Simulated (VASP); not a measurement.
**SiS2: cell size against the level of theory**

How close do the usual functionals come to the cell of SiS2? The levels: PBE, LDA and r2SCAN. LASPH is on for some levels and off for others; the table marks which. The start is a cell from a database of measured crystal structures.

Program: VASP 6.6.1. Level of theory: PBE; plane waves and PAW (Si, S), in the first sound run; inputs show where later runs differ. Results are calculated unless marked as measured.

## 1. Set-up

Before any relaxation, the start is as follows. The structure is orthorhombic, space group Ibam (No. 72). The conventional cell has a = 5.564 Å, b = 9.545 Å, c = 5.552 Å, α = 90.00°, β = 90.00°, γ = 90.00°. Nearest to Si lie 4 S at 2.13 Å. S has 2 Si at 2.13 Å nearest. Farther neighbours and most contacts between anions are not listed.

## 2. Relaxation with PBE

The start need not lie at this functional's minimum. ISIF = 3 frees volume, shape and positions, and EDIFFG sets the threshold on forces and stress at which the search stops. PBE, the usual starting point, adds the gradient of the density.

Contents of INCAR:

```
SYSTEM = SiS2
PREC = Accurate
ENCUT = 520
EDIFF = 1E-06
NELM = 100
ISMEAR = -1
SIGMA = 0.05
LREAL = .FALSE.
ALGO = Normal
GGA = PE
NBANDS = 22
LORBIT = 11
LWAVE = .FALSE.
LCHARG = .FALSE.
KPAR = 2
IBRION = 2
NSW = 60
ISIF = 3
EDIFFG = -0.01
```

Contents of POSCAR:

```
SiS2
1.0
   -2.7820000000      4.7725000000      2.7760000000
    2.7820000000     -4.7725000000      2.7760000000
    2.7820000000      4.7725000000     -2.7760000000
Si S
2 4
Direct
    0.7500000000      0.7500000000      0.0000000000
    0.2500000000      0.2500000000      0.0000000000
    0.1182000000      0.2088000000      0.3270000000
    0.8818000000      0.7912000000      0.6730000000
    0.6182000000      0.2912000000      0.9094000000
    0.3818000000      0.7088000000      0.0906000000
```

Contents of KPOINTS:

```
Automatic mesh
0
Gamma
7 7 7
0 0 0
```

Potentials, in the order of the species: Si and S (PBE family, release 64).

On the command line:

```
> mpirun -np 2 vasp_std
```

The program printed:

```text
[banner, memory and clock lines left out]
running    2 mpi-ranks, on    1 nodes
 distrk:  each k-point on    1 cores,    2 groups
 distr:  one band on    1 cores,    1 groups

 POSCAR found type information on POSCAR SiS
 POSCAR found :  2 types and       6 ions
 LDA part: xc-table for (Slater+PW92), standard interpolation
 POSCAR, INCAR and KPOINTS ok, starting setup
 FFT: planning ... GRIDC
 FFT: planning ... GRID_SOFT
 FFT: planning ... GRID
 WAVECAR not read
 entering main loop
       N       E                     dE             d eps       ncg     rms          rms(c)
DAV:   1     0.161882344162E+03    0.16188E+03   -0.13098E+04  2816   0.122E+03
DAV:   2    -0.187387956526E+02   -0.18062E+03   -0.17197E+03  3956   0.205E+02
DAV:   3    -0.320078919977E+02   -0.13269E+02   -0.13163E+02  3578   0.615E+01
DAV:   4    -0.322958853070E+02   -0.28799E+00   -0.28719E+00  3572   0.107E+01
DAV:   5    -0.323050261065E+02   -0.91408E-02   -0.91359E-02  3646   0.186E+00    0.184E+01
DAV:   6    -0.314176657449E+02    0.88736E+00   -0.14101E+00  3440   0.544E+00    0.106E+01
DAV:   7    -0.312903843397E+02    0.12728E+00   -0.11111E+00  3434   0.485E+00    0.303E+00
DAV:   8    -0.312867060333E+02    0.36783E-02   -0.11370E-01  3542   0.182E+00    0.808E-01
DAV:   9    -0.312863748176E+02    0.33122E-03   -0.43354E-03  3548   0.375E-01    0.471E-01
DAV:  10    -0.312865763188E+02   -0.20150E-03   -0.18239E-03  3866   0.235E-01    0.113E-01
DAV:  11    -0.312865490350E+02    0.27284E-04   -0.14374E-04  3560   0.741E-02    0.740E-02
DAV:  12    -0.312865525451E+02   -0.35101E-05   -0.18850E-05  3574   0.233E-02    0.260E-02
DAV:  13    -0.312865677679E+02   -0.15223E-04   -0.16227E-05  3536   0.246E-02    0.335E-02
DAV:  14    -0.312865676756E+02    0.92313E-07   -0.17468E-06  2732   0.821E-03
   1 F= -.31286568E+02 E0= -.31286568E+02  d E =-.312866E+02
 curvature:   0.00 expect dE= 0.000E+00 dE for cont linesearch  0.000E+00
 trial: gam= 0.00000 g(F)=  0.100E-01 g(S)=  0.914E-01 ort = 0.000E+00 (trialstep = 0.100E+01)
 search vector abs. value=  0.101E+00
 bond charge predicted
       N       E                     dE             d eps       ncg     rms          rms(c)
DAV:   1    -0.314676147512E+02   -0.18105E+00   -0.45999E+00  3362   0.111E+01    0.330E+00
DAV:   2    -0.313217369500E+02    0.14588E+00   -0.32798E-01  3212   0.299E+00    0.135E+00
DAV:   3    -0.312876435963E+02    0.34093E-01   -0.11531E-01  3458   0.146E+00    0.418E-01
DAV:   4    -0.312854997548E+02    0.21438E-02   -0.34321E-03  3580   0.341E-01    0.254E-01
DAV:   5    -0.312850068098E+02    0.49295E-03   -0.74992E-04  3500   0.147E-01    0.148E-01
DAV:   6    -0.312849808774E+02    0.25932E-04   -0.10509E-04  3526   0.571E-02    0.514E-02
DAV:   7    -0.312849686926E+02    0.12185E-04   -0.39237E-05  3536   0.306E-02    0.118E-02
DAV:   8    -0.312849695351E+02   -0.84252E-06   -0.17353E-06  2638   0.783E-03
   2 F= -.31284970E+02 E0= -.31284970E+02  d E =0.159814E-02
[... from here on, the cycles between the ionic steps are left out ...]
   3 F= -.31310760E+02 E0= -.31310760E+02  d E =-.241924E-01
   4 F= -.31323451E+02 E0= -.31323451E+02  d E =-.126906E-01
   5 F= -.31354196E+02 E0= -.31354196E+02  d E =-.434358E-01
   6 F= -.31389237E+02 E0= -.31389237E+02  d E =-.784770E-01
   7 F= -.31383506E+02 E0= -.31383506E+02  d E =-.727458E-01
   8 F= -.31395229E+02 E0= -.31395229E+02  d E =-.844687E-01
   9 F= -.31402410E+02 E0= -.31402410E+02  d E =-.718087E-02
  10 F= -.31411773E+02 E0= -.31411773E+02  d E =-.165443E-01
  11 F= -.31413786E+02 E0= -.31413786E+02  d E =-.201292E-02
  12 F= -.31417604E+02 E0= -.31417604E+02  d E =-.583143E-02
  13 F= -.31415186E+02 E0= -.31415186E+02  d E =-.341272E-02
  14 F= -.31418295E+02 E0= -.31418295E+02  d E =-.652216E-02
  15 F= -.31418358E+02 E0= -.31418358E+02  d E =-.630013E-04
  16 F= -.31418510E+02 E0= -.31418510E+02  d E =-.214940E-03
  17 F= -.31418645E+02 E0= -.31418645E+02  d E =-.350226E-03
  18 F= -.31418690E+02 E0= -.31418690E+02  d E =-.445169E-04
  19 F= -.31418798E+02 E0= -.31418798E+02  d E =-.152814E-03
 curvature:  -1.15 expect dE=-0.222E-03 dE for cont linesearch -0.529E-04
 ZBRENT: increasing intervall
 opt :   0.7772  next Energy=   -31.418895 (dE=-0.249E-03)
 bond charge predicted
       N       E                     dE             d eps       ncg     rms          rms(c)
DAV:   1    -0.314189903796E+02   -0.19195E-03   -0.29806E-02  2930   0.870E-01    0.128E-01
DAV:   2    -0.314189661429E+02    0.24237E-04   -0.18276E-03  3810   0.247E-01    0.539E-02
DAV:   3    -0.314189206495E+02    0.45493E-04   -0.90607E-05  3610   0.554E-02    0.364E-02
DAV:   4    -0.314189030121E+02    0.17637E-04   -0.42566E-05  3518   0.342E-02    0.114E-02
DAV:   5    -0.314189026515E+02    0.36066E-06   -0.50383E-06  3542   0.128E-02
  20 F= -.31418903E+02 E0= -.31418903E+02  d E =-.257285E-03
 curvature:  -2.11 expect dE=-0.494E-04 dE for cont linesearch -0.268E-05
 trial: gam= 0.07200 g(F)=  0.545E-06 g(S)=  0.229E-04 ort = 0.626E-04 (trialstep = 0.218E+00)
 search vector abs. value=  0.484E-04
 reached required accuracy - stopping structural energy minimisation
```

Run time: 18 min. Hardware: 2 MPI ranks of Intel Xeon Platinum 8175M at 2.50GHz (Skylake/Cascade Lake), shared host; peak memory 0.85 GiB.

Lines that name or quote the potential files are left out of all logs, and their timing lines are given in words.

OUTCAR, selected parts (step 2):

```text
ion  position               nearest neighbor table
   1  0.750  0.750  0.000-   5 2.13   4 2.13   3 2.13   6 2.13   2 2.78   2 2.78
   2  0.250  0.250  0.000-   6 2.13   4 2.13   3 2.13   5 2.13   1 2.78   1 2.78
   3  0.118  0.209  0.327-   1 2.13   2 2.13
   4  0.882  0.791  0.673-   1 2.13   2 2.13
   5  0.618  0.291  0.909-   1 2.13   2 2.13
   6  0.382  0.709  0.091-   2 2.13   1 2.13

  LATTYP: Found a body centered orthorhombic cell.
 ALAT       =     5.5520000000
 B/A-ratio  =     1.0021613833
 C/A-ratio  =     1.7192002882

 Subroutine GETGRP returns: Found  8 space group operations
 (whereof  4 operations were pure point group operations)

The static configuration has the point symmetry C_2h.
 The point group associated with its full space group is D_2h.

 Found     64 irreducible k-points:

   k-points           NKPTS =     64   k-points in BZ     NKDIM =     64   number of bands    NBANDS=     22

   dimension x,y,z NGX =    48 NGY =   48 NGZ =   48
   dimension x,y,z NGXF=    96 NGYF=   96 NGZF=   96

   ENCUT  =  520.0 eV  38.22 Ry    6.18 a.u.  11.50 11.50 11.50*2*pi/ulx,y,z

   NELECT =      32.0000    total number of electrons

 k-points in reciprocal lattice and weights: Automatic mesh
   0.00000000  0.00000000  0.00000000       0.003
   0.14285714 -0.00000000  0.00000000       0.012
   0.28571429  0.00000000  0.00000000       0.012
   0.42857143 -0.00000000  0.00000000       0.012
  -0.00000000  0.14285714  0.00000000       0.012
   0.14285714  0.14285714  0.00000000       0.023
   0.28571429  0.14285714  0.00000000       0.023
   0.42857143  0.14285714  0.00000000       0.023
  -0.42857143  0.14285714  0.00000000       0.023
[...]
0.42857143 -0.42857143  0.42857143       0.006
  -0.42857143 -0.42857143  0.42857143       0.006

 average (electrostatic) potential at core
       1 -89.2378       2 -89.2378       3 -90.2852       4 -90.2852       5 -90.2852
       6 -90.2852

 E-fermi :   1.3224

 k-point     1 :       0.0000    0.0000    0.0000
  band No.  band energies     occupation
    ...
     12      -1.4228      2.00000
     13      -1.4189      2.00000
     14      -0.8011      2.00000
     15      -0.7613      2.00000
     16       0.0818      2.00000
     17       4.1616      0.00000
     18       4.2537      0.00000
     19       4.3591      0.00000
     20       5.3674      0.00000
     21       5.9905      0.00000
    ...

 k-point     2 :       0.1429   -0.0000    0.0000
  band No.  band energies     occupation
    ...
     12      -1.6983      2.00000
     13      -1.3623      2.00000
     14      -0.7880      2.00000
     15      -0.7609      2.00000
     16      -0.0206      2.00000
     17       4.0485      0.00000
     18       4.4388      0.00000
     19       4.4871      0.00000
     20       5.2817      0.00000
     21       5.9375      0.00000
    ...

 k-point     3 :       0.2857    0.0000    0.0000
  band No.  band energies     occupation
    ...
     12      -1.6345      2.00000
     13      -1.1682      2.00000
     14      -0.6914      2.00000
     15      -0.6650      2.00000
     16      -0.2752      2.00000
     17       3.6833      0.00000
     18       4.4861      0.00000
     19       4.7972      0.00000
     20       5.1455      0.00000
     21       5.5028      0.00000
    ...

  Total        0.0353136      0.0353239     -0.0188412      0.0000000      0.0000000      0.0000000
  in kB        0.2993001      0.2993874     -0.1596883      0.0000000      0.0000000      0.0000000
  external PRESSURE =       0.1463331 kB  Pullay stress =       0.0000000 kB

  energy-cutoff  :      520.00
  volume of cell :      189.04
      direct lattice vectors                 reciprocal lattice vectors
    -3.103114627  5.451427320  2.793683381     0.000000000  0.091719099  0.178975185
     3.103114627 -5.451427320  2.793683381     0.161128434  0.000000000  0.178975185
     3.103114627  5.451427320 -2.793683381     0.161128434  0.091719099  0.000000000

 POSITION                                       TOTAL-FORCE (eV/Angst)
 -----------------------------------------------------------------------------------
      0.00000      0.00000      4.19053         0.000000      0.000000      0.000000
      0.00000      0.00000      1.39684         0.000000      0.000000      0.000000
      1.15410      1.15111     -0.00000         0.001617      0.000456     -0.000000
      1.94902      4.30032      2.79368        -0.001617     -0.000456      0.000000
      1.94902      6.60254      0.00000        -0.001617      0.000456      0.000000
      1.15410     -1.15111      2.79368         0.001617     -0.000456     -0.000000
 -----------------------------------------------------------------------------------
    total drift:                               -0.000000     -0.000000     -0.000000

  FREE ENERGIE OF THE ION-ELECTRON SYSTEM (eV)
  ---------------------------------------------------
  free  energy   TOTEN  =       -31.4189026515 eV

  energy  without entropy=      -31.4189026514  energy(sigma->0) =      -31.41890265

 reached required accuracy - stopping structural energy minimisation

 total charge
# of ion       s       p       d       tot
------------------------------------------
    1        0.702   0.856   0.000   1.557
    2        0.702   0.856   0.000   1.557
    3        1.351   2.405   0.000   3.756
    4        1.351   2.405   0.000   3.756
    5        1.351   2.405   0.000   3.756
    6        1.351   2.405   0.000   3.756
--------------------------------------------------
tot          6.808  11.331   0.000  18.139

[... 3 further parts left out ...]
```

CONTCAR:

```
SiS2
   1.00000000000000
    -3.1031146271897354    5.4514273201402297    2.7936833810652986
     3.1031146271897354   -5.4514273201402297    2.7936833810652986
     3.1031146271897354    5.4514273201402297   -2.7936833810652986
  Si              S
     2     4
Direct
     0.7500000000000000    0.7500000000000000    0.0000000000000000
     0.2500000000000000    0.2500000000000000    0.0000000000000000
     0.1055787967824178    0.1859578803099019    0.2915366770923197
     0.8944212032175823    0.8140421196900983    0.7084633229076804
     0.6055787967824177    0.3140421196900981    0.9196209164725088
     0.3944212032175822    0.6859578803099017    0.0803790835274912
```

The gap is read on the k-mesh alone, so it is an upper bound where the band edges lie off the mesh. The bonds form chains, held to each other by dispersion, which PBE lacks, so the spacing between them is unreliable. After so large a change of volume the plane waves of the start cell no longer fit, so the final stress carries a basis-set error. The run keeps the 8 symmetry operations of its start, so it cannot find a distortion of lower symmetry.

Step by step:

| step | energy less that of the first step (eV) | largest force (eV/Å) | pressure (GPa) | volume (Å³) |
| --- | --- | --- | --- | --- |
| 1 | 0.0000 | 0.2279 | 2.10 | 147.43 |
| 2 | 0.0016 | 0.6791 | -1.62 | 154.42 |
| 3 | -0.0242 | 0.2331 | 0.18 | 150.80 |
| 4 | -0.0369 | 0.2191 | 0.18 | 152.31 |
| 5 | -0.0676 | 0.1724 | 0.23 | 156.86 |
| 6 | -0.1027 | 0.0550 | 0.50 | 166.13 |
| 7 | -0.0969 | 0.3155 | 1.56 | 185.27 |
| 8 | -0.1087 | 0.1871 | 1.18 | 177.38 |
| 9 | -0.1158 | 0.1030 | 0.84 | 179.49 |
| 10 | -0.1252 | 0.1436 | -0.06 | 185.90 |
| 11 | -0.1272 | 0.1195 | -0.05 | 186.27 |
| 12 | -0.1310 | 0.0487 | -0.01 | 187.35 |
| 13 | -0.1286 | 0.1056 | 0.08 | 189.54 |
| 14 | -0.1317 | 0.0178 | 0.02 | 188.05 |
| 15 | -0.1318 | 0.0163 | 0.01 | 188.13 |
| 16 | -0.1319 | 0.0162 | -0.02 | 188.39 |
| 17 | -0.1321 | 0.0299 | -0.09 | 188.89 |
| 18 | -0.1321 | 0.0272 | -0.08 | 188.90 |
| 19 | -0.1322 | 0.0172 | -0.05 | 188.95 |
| 20 | -0.1323 | 0.0017 | 0.01 | 189.04 |

```csv
cell as run,before,after,change
a (Å),6.182,6.867,+11.1 %
b (Å),6.182,6.867,+11.1 %
c (Å),6.182,6.867,+11.1 %
α (°),126.51,126.27,-0.2 %
β (°),78.94,74.90,-5.1 %
γ (°),126.64,131.99,+4.2 %
volume (Å³/atom),24.57,31.51,+28.2 %
```

The atoms that moved most (Å, as changes of fractional coordinates times the final cell):

```
atom      dx      dy     dz  length
  S6  -0.142   0.138  0.000   0.198
  S3  -0.142  -0.138  0.000   0.198
  S5   0.142  -0.138  0.000   0.198
  S4   0.142   0.138  0.000   0.198
```

Final coordinates:

```
Si S
1.0
    -3.10311    5.45143    2.79368
     3.10311   -5.45143    2.79368
     3.10311    5.45143   -2.79368
Si S
2 4
Direct
  0.75000 0.75000 0.00000
  0.25000 0.25000 0.00000
  0.10558 0.18596 0.29154
  0.89442 0.81404 0.70846
  0.60558 0.31404 0.91962
  0.39442 0.68596 0.08038
```

Numbers from this step:

```
electrons                       : 32
bands                           : 22
irreducible k-points            : 64
symmetry operations             : 8
free energy (TOTEN)             : -31.42 eV
Fermi energy                    : 1.322 eV
pressure                        : 0.01463 GPa
metallic                        : no
valence top at k                : -0.2857, 0.2857, 0.2857
conduction bottom at k          : -0.4286, -0.2857, 0.2857
least direct gap at k           : -0.4286, -0.4286, 0.4286
SCF cycles over all ionic steps : 155
gap on the k-mesh               : 3.083 eV
least direct gap on the k-mesh  : 3.389 eV
```

It ends with a largest force of 0.002 eV/Å and a pressure of 0.01 GPa. The volume lies +28.2 % from that of the database's start. That is far more than a functional's usual error. The conventional cell has a = 6.206, b = 10.903 and c = 5.587 Å.

(Part 1 of 2 ends here.)

[Lines on the potential files, build, host, timing and source positions are cut from VASP's logs without a mark.]

[Logs are printed without paths, hosts, clocks, repeated set-up lines and the standing remarks that a program may print on its own settings, such as how far it seeks lower states.]

[Hosts, paths, dates, database ids (printed as entryN), source tags and the programs' standing remarks are cut or masked in the printed files.]

[A measured line is paired with the nearest computed mode of its activity, which favours agreement.]

[In band tables of VASP the shares of atoms and orbitals are scaled to a sum of 1 inside the atoms' spheres.]
